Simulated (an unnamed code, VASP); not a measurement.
# MoS2: VASP beside the unnamed code, part 2 of 3

One calculation is typed for both programs; each brings its own data sets. How far apart do they land? The cell is taken from a series of runs on this material, whose earlier steps may have relaxed, scaled, displaced or heated it; both programs get it as it stands.

VASP 6.6.1 and the unnamed code.

So far: Starting point; VASP: zone-centre phonons, LDA.

## (2) VASP: zone-centre phonons, LDA (continued)

Level of this step: LDA, no spin polarisation; plane waves and PAW (Mo_sv, S) (VASP).

OUTCAR, selected parts (step 2):

```text
ion  position               nearest neighbor table
   1  0.333  0.667  0.250-   4 2.38   6 2.38   4 2.38   6 2.38   4 2.38   6 2.38
   2  0.667  0.333  0.750-   3 2.38   5 2.38   3 2.38   5 2.38   3 2.38   5 2.38
   3  0.333  0.667  0.621-   2 2.38   2 2.38   2 2.38
   4  0.667  0.333  0.121-   1 2.38   1 2.38   1 2.38
   5  0.333  0.667  0.879-   2 2.38   2 2.38   2 2.38
   6  0.667  0.333  0.379-   1 2.38   1 2.38   1 2.38

  LATTYP: Found a hexagonal cell.
 ALAT       =     3.1228738283
 C/A-ratio  =     3.8671440239

 Subroutine GETGRP returns: Found 24 space group operations
 (whereof 12 operations were pure point group operations)

The static configuration has the point symmetry D_3d.
 The point group associated with its full space group is D_6h.

 Found     24 irreducible k-points:

   k-points           NKPTS =     24   k-points in BZ     NKDIM =     24   number of bands    NBANDS=     32

   dimension x,y,z NGX =    24 NGY =   24 NGZ =   90
   dimension x,y,z NGXF=    48 NGYF=   48 NGZF=  180

   ENCUT  =  500.0 eV  36.75 Ry    6.06 a.u.   5.69  5.69 22.02*2*pi/ulx,y,z

   NELECT =      52.0000    total number of electrons

 k-points in reciprocal lattice and weights: Automatic mesh
   0.00000000  0.00000000  0.00000000       0.006
   0.11111111 -0.00000000  0.00000000       0.037
   0.22222222  0.00000000  0.00000000       0.037
   0.33333333  0.00000000  0.00000000       0.037
   0.44444444  0.00000000  0.00000000       0.037
   0.11111111  0.11111111  0.00000000       0.037
   0.22222222  0.11111111  0.00000000       0.074
   0.33333333  0.11111111  0.00000000       0.074
   0.44444444  0.11111111  0.00000000       0.037
[...]
0.33333333  0.22222222  0.50000000       0.074
   0.33333333  0.33333333  0.50000000       0.012

 average (electrostatic) potential at core
       1 -74.1647       2 -74.1647       3 -84.3851       4 -84.3851       5 -84.3851
       6 -84.3851

  Total       -0.0609022     -0.0609022     -0.1078461      0.0000000      0.0000000     -0.0000000
  in kB       -0.9566635     -0.9566635     -1.6940678      0.0000000      0.0000000     -0.0000000
  external PRESSURE =      -1.2024650 kB  Pullay stress =       0.0000000 kB

  energy-cutoff  :      500.00
  volume of cell :      102.00
      direct lattice vectors                 reciprocal lattice vectors
     3.122873828  0.000000000  0.000000000     0.320217868  0.184877873  0.000000000
    -1.561436915  2.704488068  0.000000000     0.000000000  0.369755745  0.000000000
     0.000000000  0.000000000 12.076602863     0.000000000  0.000000000  0.082804743

 POSITION                                       TOTAL-FORCE (eV/Angst)
[...]
2    -0.00000     0.56646    -0.00000
    3     0.00000    -0.00000     0.39449

 Eigenvectors and eigenvalues of the dynamical matrix
 ----------------------------------------------------

   1 f  =   14.252532 THz    89.551301 2PiTHz  475.413300 cm-1    58.943710 meV
             X         Y         Z           dx          dy          dz
     -0.000000  1.802992  3.019151    -0.000000    0.000000   -0.441697
      1.561437  0.901496  9.057452    -0.000000    0.000000    0.441697
     -0.000000  1.802992  7.503009     0.000000   -0.000000   -0.390451
      1.561437  0.901496  1.464708     0.000000   -0.000000    0.390451
     -0.000000  1.802992 10.611895     0.000000   -0.000000   -0.390451
      1.561437  0.901496  4.573594     0.000000   -0.000000    0.390451

   2 f  =   14.104235 THz    88.619525 2PiTHz  470.466653 cm-1    58.330404 meV
             X         Y         Z           dx          dy          dz
     -0.000000  1.802992  3.019151     0.000000   -0.000000    0.447706
      1.561437  0.901496  9.057452    -0.000000    0.000000    0.447706
     -0.000000  1.802992  7.503009     0.000000   -0.000000   -0.387014
      1.561437  0.901496  1.464708    -0.000000    0.000000   -0.387014
     -0.000000  1.802992 10.611895     0.000000   -0.000000   -0.387014
      1.561437  0.901496  4.573594    -0.000000    0.000000   -0.387014

   3 f  =   12.368509 THz    77.713634 2PiTHz  412.569049 cm-1    51.152020 meV
             X         Y         Z           dx          dy          dz
     -0.000000  1.802992  3.019151     0.000000   -0.000000    0.000000
      1.561437  0.901496  9.057452    -0.000000   -0.000000    0.000000
     -0.000000  1.802992  7.503009     0.000000    0.000000   -0.500000
      1.561437  0.901496  1.464708    -0.000000    0.000000   -0.500000
     -0.000000  1.802992 10.611895     0.000000    0.000000    0.500000
      1.561437  0.901496  4.573594    -0.000000    0.000000    0.500000

   4 f  =   12.241903 THz    76.918143 2PiTHz  408.345918 cm-1    50.628418 meV
             X         Y         Z           dx          dy          dz
     -0.000000  1.802992  3.019151     0.000000   -0.000000    0.000000
      1.561437  0.901496  9.057452     0.000000    0.000000   -0.000000
     -0.000000  1.802992  7.503009    -0.000000   -0.000000    0.500000
      1.561437  0.901496  1.464708    -0.000000    0.000000   -0.500000
     -0.000000  1.802992 10.611895    -0.000000   -0.000000   -0.500000
      1.561437  0.901496  4.573594    -0.000000    0.000000    0.500000

   5 f  =   11.648254 THz    73.188137 2PiTHz  388.543922 cm-1    48.173285 meV
             X         Y         Z           dx          dy          dz
     -0.000000  1.802992  3.019151    -0.386453    0.226150   -0.000000
      1.561437  0.901496  9.057452    -0.386453    0.226150   -0.000000
     -0.000000  1.802992  7.503009     0.333996   -0.195453    0.000000
      1.561437  0.901496  1.464708     0.333996   -0.195453   -0.000000
     -0.000000  1.802992 10.611895     0.333996   -0.195453   -0.000000
      1.561437  0.901496  4.573594     0.333996   -0.195453    0.000000

   6 f  =   11.648254 THz    73.188137 2PiTHz  388.543922 cm-1    48.173285 meV
             X         Y         Z           dx          dy          dz
     -0.000000  1.802992  3.019151    -0.226150   -0.386453    0.000000
      1.561437  0.901496  9.057452    -0.226150   -0.386453   -0.000000
     -0.000000  1.802992  7.503009     0.195453    0.333996    0.000000
      1.561437  0.901496  1.464708     0.195453    0.333996    0.000000
     -0.000000  1.802992 10.611895     0.195453    0.333996   -0.000000
      1.561437  0.901496  4.573594     0.195453    0.333996    0.000000

   7 f  =   11.633236 THz    73.093781 2PiTHz  388.043000 cm-1    48.111179 meV
             X         Y         Z           dx          dy          dz
     -0.000000  1.802992  3.019151     0.385377   -0.225521   -0.000000
      1.561437  0.901496  9.057452    -0.385377    0.225521   -0.000000
     -0.000000  1.802992  7.503009     0.334617   -0.195816    0.000000
      1.561437  0.901496  1.464708    -0.334617    0.195816    0.000000
     -0.000000  1.802992 10.611895     0.334617   -0.195816   -0.000000
      1.561437  0.901496  4.573594    -0.334617    0.195816   -0.000000

   8 f  =   11.633236 THz    73.093781 2PiTHz  388.043000 cm-1    48.111179 meV
             X         Y         Z           dx          dy          dz
     -0.000000  1.802992  3.019151    -0.225521   -0.385377    0.000000
      1.561437  0.901496  9.057452     0.225521    0.385377    0.000000
     -0.000000  1.802992  7.503009    -0.195816   -0.334617   -0.000000
      1.561437  0.901496  1.464708     0.195816    0.334617    0.000000
     -0.000000  1.802992 10.611895    -0.195816   -0.334617    0.000000
      1.561437  0.901496  4.573594     0.195816    0.334617   -0.000000

   9 f  =    8.702479 THz    54.679285 2PiTHz  290.283437 cm-1    35.990543 meV
             X         Y         Z           dx          dy          dz
     -0.000000  1.802992  3.019151     0.000000   -0.000000   -0.000000
      1.561437  0.901496  9.057452    -0.000000   -0.000000    0.000000
     -0.000000  1.802992  7.503009    -0.431539    0.252535    0.000000
      1.561437  0.901496  1.464708    -0.431539    0.252535   -0.000000
     -0.000000  1.802992 10.611895     0.431539   -0.252535    0.000000
      1.561437  0.901496  4.573594     0.431539   -0.252535    0.000000

  10 f  =    8.702479 THz    54.679285 2PiTHz  290.283437 cm-1    35.990543 meV
             X         Y         Z           dx          dy          dz
     -0.000000  1.802992  3.019151     0.000000    0.000000   -0.000000
      1.561437  0.901496  9.057452     0.000000   -0.000000    0.000000
     -0.000000  1.802992  7.503009     0.252535    0.431539    0.000000
      1.561437  0.901496  1.464708     0.252535    0.431539   -0.000000
     -0.000000  1.802992 10.611895    -0.252535   -0.431539    0.000000
      1.561437  0.901496  4.573594    -0.252535   -0.431539   -0.000000

  11 f  =    8.609059 THz    54.092312 2PiTHz  287.167290 cm-1    35.604190 meV
             X         Y         Z           dx          dy          dz
     -0.000000  1.802992  3.019151     0.000000    0.000000    0.000000
      1.561437  0.901496  9.057452    -0.000000   -0.000000    0.000000
     -0.000000  1.802992  7.503009    -0.431539    0.252535    0.000000
      1.561437  0.901496  1.464708     0.431539   -0.252535    0.000000
     -0.000000  1.802992 10.611895     0.431539   -0.252535    0.000000
      1.561437  0.901496  4.573594    -0.431539    0.252535   -0.000000

  12 f  =    8.609059 THz    54.092312 2PiTHz  287.167290 cm-1    35.604190 meV
             X         Y         Z           dx          dy          dz
     -0.000000  1.802992  3.019151     0.000000    0.000000    0.000000
      1.561437  0.901496  9.057452     0.000000   -0.000000    0.000000
     -0.000000  1.802992  7.503009     0.252535    0.431539    0.000000
      1.561437  0.901496  1.464708    -0.252535   -0.431539    0.000000
     -0.000000  1.802992 10.611895    -0.252535   -0.431539    0.000000
      1.561437  0.901496  4.573594     0.252535    0.431539    0.000000

  13 f  =    1.646860 THz    10.347528 2PiTHz   54.933342 cm-1     6.810863 meV
             X         Y         Z           dx          dy          dz
     -0.000000  1.802992  3.019151     0.000000    0.000000    0.552181
      1.561437  0.901496  9.057452     0.000000    0.000000   -0.552181
     -0.000000  1.802992  7.503009     0.000000    0.000000   -0.312327
      1.561437  0.901496  1.464708     0.000000    0.000000    0.312327
     -0.000000  1.802992 10.611895     0.000000    0.000000   -0.312327
      1.561437  0.901496  4.573594     0.000000    0.000000    0.312327
    [... 43 further lines ...]
     -0.000000  1.802992 10.611895    -0.018096    0.316097    0.000000
      1.561437  0.901496  4.573594    -0.018096    0.316097    0.000000

 MACROSCOPIC STATIC DIELECTRIC TENSOR IONIC CONTRIBUTION
 ------------------------------------------------------
           0.213341    -0.000000    -0.000000
          -0.000000     0.213341    -0.000000
          -0.000000    -0.000000     0.070579
 ------------------------------------------------------

 ELASTIC MODULI CONTR FROM IONIC RELAXATION (kBar)
 Direction    XX          YY          ZZ          XY          YZ          ZX
 --------------------------------------------------------------------------------
 XX        -432.3859   -276.2675   -975.3441      0.0000     -0.0000      0.0000
 YY        -276.2675   -432.3859   -975.3441      0.0000     -0.0000      0.0000
 ZZ        -975.3441   -975.3441  -2684.7994      0.0000      0.0000      0.0000
 XY           0.0000      0.0000      0.0000    -78.0592      0.0000     -0.0000
 YZ          -0.0000      0.0000      0.0000      0.0000  -1459.0323      0.0000
 ZX           0.0000     -0.0000      0.0000      0.0000      0.0000  -1151.9103
 --------------------------------------------------------------------------------

 PIEZOELECTRIC TENSOR IONIC CONTR  for field in x, y, z        (C/m^2)
          XX          YY          ZZ          XY          YZ          ZX
  --------------------------------------------------------------------------------
  x    -0.00000     0.00000     0.00000    -0.00000     0.00000     0.00000
  y    -0.00000     0.00000    -0.00000    -0.00000     0.00000     0.00000
  z     0.00000    -0.00000     0.00000    -0.00000     0.00000     0.00000
```

This run has no spin polarisation, so a moment on Mo, if there is one, isn't seen.

[end of part 2 of 3]

[Lines on the potential files, build, host, timing and source positions are cut from VASP's logs without a mark.]

[Logs are printed without paths, hosts, clocks, repeated set-up lines and the standing remarks that a program may print on its own settings, such as how far it seeks lower states.]

[Hosts, paths, dates, database ids (printed as entryN), source tags and the programs' standing remarks are cut or masked in the printed files.]

[VASP runs that did not converge can be left out without a line of their own.]
